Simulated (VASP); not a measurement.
# EuCd2Sb2: pressure against volume scale, fitted and tested on a withheld row

System: EuCd2Sb2, 1 Eu, 2 Cd and 2 Sb in the cell, space group P-3m1. From the study “A VASP study of EuCd2Sb2 (r2SCAN + rVV10 + U): structure first, properties next”.

Method: r2SCAN with rVV10, DFT+U (Eu f 6 eV), spin-polarised from a ferromagnetic start; plane waves and PAW (Eu, Cd, Sb) (VASP 6.6.1). Settings shared by all rows: PAW datasets (Eu, Cd, Sb), PAW release PBE 64, 6×6×3 k-mesh, ENCUT 450 eV, ISMEAR 1, SIGMA 0.2 eV, starting moments 6.668 -0.009 -0.009 -0.026 -0.026 μB. The run is spin-polarised, with a total moment of 7.00 μB a cell. Semilocal functionals usually underestimate gaps. Only the typed magnetic starts were tried, so the magnetic ground state may differ and with it the other results. Only ferromagnetic starts were used, while the crystal orders antiferromagnetically, so what depends on the order belongs to another state. No search among competing phases was made, and a listed structure need not be the one stable at ambient conditions. All values are for a static lattice at zero temperature.

Computed values, one withheld:

```csv
volume scale,pressure (GPa)
0.94,3.424
0.96,?
0.98,0.992
1,-0.039
1.02,-0.960
1.04,-1.792
1.06,-2.520
```

Q: Fit the rows given and predict the pressure at volume scale = 0.96.

**Law.** The bulk modulus is B = −dP/d ln V, and it changes with volume, so the pressure is fitted as a parabola in u = ln(V/1). In symbols, P = c0 + c1 u + c2 u², with pressure in GPa.

**Fit.** Least squares on 6 rows gives c0 = -0.038864, c1 = -49.0445 and c2 = 111.399.

```csv
volume scale,u,computed,fit,computed − fit
0.94,-0.061875,3.424,3.4223,0.0017
0.98,-0.020203,0.992,0.9974,-0.0054
1,0,-0.039,-0.0389,-0.0001
1.02,0.019803,-0.960,-0.9664,0.0064
1.04,0.039221,-1.792,-1.7911,-0.0009
1.06,0.058269,-2.520,-2.5184,-0.0016
```

At V = 1, where u = 0, the slope gives B = −dP/d ln V = 49 GPa. The fit crosses zero pressure at u = -7.9e-4, V = 0.9992.

Shape and fractional positions are held, so this modulus can lie above that of a cell free to relax.

**Prediction.** At volume scale = 0.96, u = -0.040822, so the law predicts 2.1489 GPa. The computed value is 2.142 GPa, 0.0069 below the prediction (0.3 % of it). The row lies between fitted rows, so this is an interpolation. The miss is 1.9 times the rms residual of the fit, 0.0036.

Wall times in the study that this comes from, which may hold more runs than are used here (VASP, SCF, r2SCAN+U+rVV10, spin-polarised, EuCd2Sb2, 5 atoms, k-mesh 6×6×3, cutoff 450 eV): 7 runs, 2.3 to 2.9 min each, on 4 MPI ranks of Intel Xeon 6975P-C (Granite Rapids), shared host.

[Lines on the potential files, build, host, timing and source positions are cut from VASP's logs without a mark.]

[Logs are printed without paths, hosts, clocks, repeated set-up lines and the standing remarks that a program may print on its own settings, such as how far it seeks lower states.]

[Hosts, paths, dates, database ids (printed as entryN), source tags and the programs' standing remarks are cut or masked in the printed files.]

[A measured line is paired with the nearest computed mode of its activity, which favours agreement.]

[In band tables of VASP the shares of atoms and orbitals are scaled to a sum of 1 inside the atoms' spheres.]
